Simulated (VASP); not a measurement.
# YCu (Pm-3m) in VASP: further runs, part 2 of 2

VASP 6.6.1. The steps go on from the part before.

### 3 Relaxation of cell and atoms, PBEsol, target pressure 2 GPa, at which the enthalpy is minimised

Contents of INCAR:

```
SYSTEM = YCu
  PREC = Accurate
  ENCUT = 600
  EDIFF = 1E-6
  ISMEAR = -1
  SIGMA = 0.1
  LREAL = .False.
  LASPH = .True.
  NELM = 80
  ALGO = Normal
  ISIF = 3
  LWAVE = .False.
  LCHARG = .False.
  GGA = PS
  IBRION = 2
  NSW = 100
  EDIFFG = -0.002
  PSTRESS = 20.0
```

Contents of KPOINTS:

```
regular mesh
0
Gamma
  14 14 14
  0 0 0
```

Contents of POSCAR:

```
YCu
1.0
    3.4252437701      0.0000000000      0.0000000000
    0.0000000000      3.4252437701      0.0000000000
    0.0000000000      0.0000000000      3.4252437701
Y Cu
1 1
Direct
    0.0000000000      0.0000000000      0.0000000000
    0.5000000000      0.5000000000      0.5000000000
```

Potentials or basis: VASP PAW PBE potentials, release 64 (Y_sv, Cu).

On the command line:

```bash
cat potpaw_PBE.64/Y_sv/POTCAR potpaw_PBE.64/Cu/POTCAR > POTCAR
mpirun -np 1 vasp_std > vasp.out
```

OUTCAR:

```text
SYSTEM = YCu
   PREC = Accurate
   ENCUT = 600
   EDIFF = 1E-6
   ISMEAR = -1
   LREAL = .False.
   LASPH = .True.
   NELM = 80
   ISIF = 3
   GGA = PS
   IBRION = 2
   NSW = 100
   EDIFFG = -0.002
   PSTRESS = 20.0

 ion  position               nearest neighbor table
   1  0.000  0.000  0.000-   2 2.97   2 2.97   2 2.97   2 2.97   2 2.97   2 2.97   2 2.97   2 2.97

   2  0.500  0.500  0.500-   1 2.97   1 2.97   1 2.97   1 2.97   1 2.97   1 2.97   1 2.97   1 2.97

  LATTYP: Found a simple cubic cell.
 ALAT       =     3.4252437701

  Lattice vectors:

 A1 = (   3.4252437701,   0.0000000000,   0.0000000000)
 A2 = (   0.0000000000,   3.4252437701,   0.0000000000)
 A3 = (   0.0000000000,   0.0000000000,   3.4252437701)

Analysis of symmetry for initial positions (statically):
=====================================================================
 Subroutine PRICEL returns:
 Original cell was already a primitive cell.

 Routine SETGRP: Setting up the symmetry group for a
 simple cubic supercell.

 Subroutine GETGRP returns: Found 48 space group operations
 (whereof 48 operations were pure point group operations)
 out of a pool of 48 trial point group operations.

The static configuration has the point symmetry O_h .

Analysis of symmetry for dynamics (positions and initial velocities):
=====================================================================
 Subroutine PRICEL returns:
 Original cell was already a primitive cell.

[... 462 lines left out ...]
 Free energy of the ion-electron system (eV)
  ---------------------------------------------------
  ext. energy  EPLUGINS =         0.00000000
  ---------------------------------------------------
  free energy    TOTEN  =       -11.59188618 eV

  energy without entropy =      -11.54980124  energy(sigma->0) =      -11.57084371

 E-fermi :   5.0300     XC(G=0): -11.0967

 val. band max:        5.0290040971   @ k =   0.5000   0.5000   0.1429
 cond. band min:       5.0570037704   @ k =   0.4286   0.2857   0.2143
 fundamental gap:      0.0279996733
 Fermi energy:         5.0299837749

 k-point     1 :       0.0000    0.0000    0.0000
  band No.  band energies     occupation
      1     -37.4134      2.00000
      2     -17.2193      2.00000
      3     -17.2193      2.00000
      4     -17.2193      2.00000
      5      -1.6896      2.00000
      6       1.1993      2.00000
      7       1.1993      2.00000
      8       2.0050      2.00000
      9       2.0050      2.00000
     10       2.0050      2.00000
     11       5.4831      0.02131
     12       5.4831      0.02131
     13      10.0659      0.00000
     14      10.0659      0.00000
[... 401 lines left out ...]
      2     -17.6401      2.00000
      3     -17.3873      2.00000
      4     -17.1610      2.00000
      5       0.6170      2.00000
      6       1.5006      2.00000
      7       1.8078      2.00000
      8       1.8522      2.00000
      9       1.9781      2.00000
     10       2.1103      2.00000
     11       4.2678      1.99902
     12       5.8003      0.00090
     13       6.6557      0.00000
     14       7.6322      0.00000
     15       9.2863      0.00000

 [... further k-points ...]

------------------------ aborting loop because EDIFF is reached ----------------------------------------

  FORCE on cell =-STRESS in cart. coord.  units (eV):
  Direction    XX          YY          ZZ          XY          YZ          ZX
  --------------------------------------------------------------------------------------
  -------------------------------------------------------------------------------------
  Total        0.4897791      0.4897791      0.4897791      0.0000000      0.0000000     -0.0000000
  in kB       19.9944831     19.9944831     19.9944831      0.0000000      0.0000000     -0.0000000
  external PRESSURE =      -0.0055169 kB  Pullay stress =      20.0000000 kB
[... 21 lines left out ...]
  energy  without entropy=      -11.5498012439  energy(sigma->0) =      -11.57084371

  enthalpy is  TOTEN    =       -11.1019719704 eV   P V=        0.4899142098

 reached required accuracy - stopping structural energy minimisation
```

OSZICAR:

```text
N       E                     dE             d eps       ncg     rms          rms(c)
DAV:   1     0.130096165154E+03    0.13010E+03   -0.12356E+04  3608   0.210E+03
[... 89 lines left out ...]
DAV:   2    -0.115942584811E+02   -0.34633E-03   -0.31209E-02  3720   0.414E+00    0.409E-01
DAV:   3    -0.115919460352E+02    0.23124E-02   -0.10369E-02  3775   0.250E+00    0.880E-02
DAV:   4    -0.115918880458E+02    0.57989E-04   -0.13101E-03  5086   0.244E-01    0.102E-01
DAV:   5    -0.115918830501E+02    0.49956E-05   -0.64333E-05  4635   0.568E-02    0.811E-02
DAV:   6    -0.115918810684E+02    0.19817E-05   -0.22977E-05  5769   0.445E-02    0.481E-02
DAV:   7    -0.115918866059E+02   -0.55375E-05   -0.34822E-05  5969   0.915E-02    0.978E-03
DAV:   8    -0.115918861802E+02    0.42570E-06   -0.20118E-06  3200   0.160E-02
   9 F= -.11101972E+02 E0= -.11080930E+02  d E =-.647852E-05
```

CONTCAR:

```text
YCu
   1.00000000000000
     3.3983403673318007    0.0000000000000000    0.0000000000000000
     0.0000000000000000    3.3983403673318007    0.0000000000000000
    -0.0000000000000000   -0.0000000000000000    3.3983403673318007
  Y               Cu
     1     1
Direct
     0.0000000000000000    0.0000000000000000    0.0000000000000000
     0.5000000000000000    0.5000000000000000    0.5000000000000000

  0.00000000E+00  0.00000000E+00  0.00000000E+00
  0.00000000E+00  0.00000000E+00  0.00000000E+00
```

Wall time 6.7 min (1 thread of Intel Xeon Platinum 8259CL at 2.50GHz (Skylake/Cascade Lake), shared host); peak memory 0.27 GiB.

Results:

```
Free energy                                                : -11.5919 eV
Relaxed volume                                             : 19.62 Å³/atom
Relaxed cell                                               : a = 3.398 Å, b = 3.398 Å, c = 3.398 Å, α = 90.00°, β = 90.00°, γ = 90.00°
Space group after relaxing (to 0.1 Å)                      : Pm-3m (No. 221)
Energy change on relaxing (the run minimises the enthalpy) : +3.0 meV/atom
Ionic steps                                                : 9
Pressure after relaxing                                    : 2.0 GPa
Band gap on the k mesh                                     : zero (bands 11 and 12 overlap by 2.54 eV)
```

The path:
```csv
step,energy change (eV),largest force (eV/Å),pressure (GPa),volume (Å³)
1,0.0000,0.0000,0.01,40.19
2,0.0138,0.0000,3.01,38.75
3,0.0059,0.0000,1.95,39.26
4,0.0062,0.0000,1.88,39.23
5,0.0096,0.0000,2.57,38.99
6,0.0067,0.0000,2.16,39.19
7,0.0064,0.0000,2.20,39.21
8,0.0049,0.0000,1.81,39.34
9,0.0060,0.0000,2.00,39.25
```

Final structure:
```cif
data_structure
_symmetry_space_group_name_H-M 'P 1'
_symmetry_Int_Tables_number 1
_cell_length_a 3.3983
_cell_length_b 3.3983
_cell_length_c 3.3983
_cell_angle_alpha 90.000
_cell_angle_beta 90.000
_cell_angle_gamma 90.000
_cell_volume 39.25
loop_
_atom_site_label
_atom_site_type_symbol
_atom_site_fract_x
_atom_site_fract_y
_atom_site_fract_z
_atom_site_occupancy
Y1 Y 0.00000 0.00000 0.00000 1
Cu1 Cu 0.50000 0.50000 0.50000 1
```

Caveat: the cell is relaxed towards a set pressure, so the run minimises the enthalpy, not the energy; the PAW data sets were made with another functional, which shifts forces and pressure a little.

### 4 Relaxation of cell and atoms, PBEsol, target pressure 4 GPa, at which the enthalpy is minimised

Contents of INCAR:

```
PREC = Accurate
ENCUT = 600
EDIFF = 1E-6
ISMEAR = -1
SIGMA = 0.1
LREAL = False
LASPH = True
NELM = 100
ALGO = Normal
ISIF = 3
LWAVE = False
LCHARG = False
GGA = PS
IBRION = 2
NSW = 100
EDIFFG = -0.002
PSTRESS = 40.0
```

Contents of KPOINTS:

```
Automatic mesh
0
Gamma
  14 14 14
```

POSCAR is that of step 3.

On the command line:

```bash
cat potpaw_PBE.64/Y_sv/POTCAR potpaw_PBE.64/Cu/POTCAR > POTCAR
mpirun -np 1 vasp_std > vasp.out
```

It took 6.8 min on 1 thread of Intel Xeon Platinum 8259CL at 2.50GHz (Skylake/Cascade Lake), shared host; peak memory 0.28 GiB.

It converged, with:

* Free energy: -11.5754 eV
* Relaxed volume: 19.18 Å³/atom
* Relaxed cell: a = 3.373 Å, b = 3.373 Å, c = 3.373 Å, α = 90.00°, β = 90.00°, γ = 90.00°
* Space group after relaxing (to 0.1 Å): Pm-3m (No. 221)
* Energy change on relaxing (the run minimises the enthalpy): +11.2 meV/atom
* Ionic steps: 8
* Pressure after relaxing: 4.0 GPa
* Band gap on the k mesh: zero (bands 11 and 12 overlap by 2.66 eV)

The path:
| step | energy change (eV) | largest force (eV/Å) | pressure (GPa) | volume (Å³) |
| --- | --- | --- | --- | --- |
| 1 | 0.0000 | 0.0000 | 0.01 | 40.19 |
| 2 | 0.0561 | 0.0000 | 6.43 | 37.35 |
| 3 | 0.0218 | 0.0000 | 3.93 | 38.39 |
| 4 | 0.0227 | 0.0000 | 3.83 | 38.35 |
| 5 | 0.0374 | 0.0000 | 5.32 | 37.85 |
| 6 | 0.0242 | 0.0000 | 4.22 | 38.29 |
| 7 | 0.0208 | 0.0000 | 3.89 | 38.43 |
| 8 | 0.0225 | 0.0000 | 4.02 | 38.36 |

Final structure:
```
CELL_PARAMETERS angstrom
3.37258 0.00000 0.00000
0.00000 3.37258 0.00000
0.00000 0.00000 3.37258
ATOMIC_POSITIONS crystal
Y 0.00000 0.00000 0.00000
Cu 0.50000 0.50000 0.50000
```

Levels at points of the mesh, in eV from the Fermi level:
```tsv
k point	band 7	band 8	band 9	band 10	band 11	band 12	band 13	band 14	band 15
(0.00, 0.00, 0.00)	-3.93	-3.08	-3.08	-3.08	0.45	0.45	5.15	5.15	5.15
(0.50, 0.00, 0.00)	-3.25	-3.13	-3.13	-3.00	-2.11	0.26	1.82	1.82	5.12
(0.50, 0.50, 0.00)	-3.40	-3.40	-2.76	-2.18	0.76	0.76	0.97	3.63	3.63
(0.50, 0.50, 0.50)	-3.32	-2.75	-2.75	-1.90	-1.90	-1.90	1.80	7.00	7.00
```

Caveat: the cell is relaxed towards a set pressure, so the run minimises the enthalpy, not the energy; the PAW data sets were made with another functional, which shifts forces and pressure a little.

### 5 Overview

| cell | gap on the mesh (eV) | pressure (GPa) |
| --- | --- | --- |
| relaxed to 1 GPa | none | 1.0 |
| relaxed to 2 GPa | none | 2.0 |
| relaxed to 4 GPa | none | 4.0 |

Alike in all rows: task relaxation of cell and atoms; level PBEsol; potentials or basis VASP PAW PBE potentials, release 64 (Y_sv, Cu); no spin polarisation; k mesh 14 × 14 × 14; cutoff (eV) 600; smearing fermi-dirac 0.1 eV.

Caveats: the cell is relaxed towards a set pressure, so the run minimises the enthalpy, not the energy; the PAW data sets were made with another functional, which shifts forces and pressure a little.

Absolute energies hang on the potentials; compare differences alone.

The gap in the log of VASP goes by the Fermi energy; the results here count the filled bands.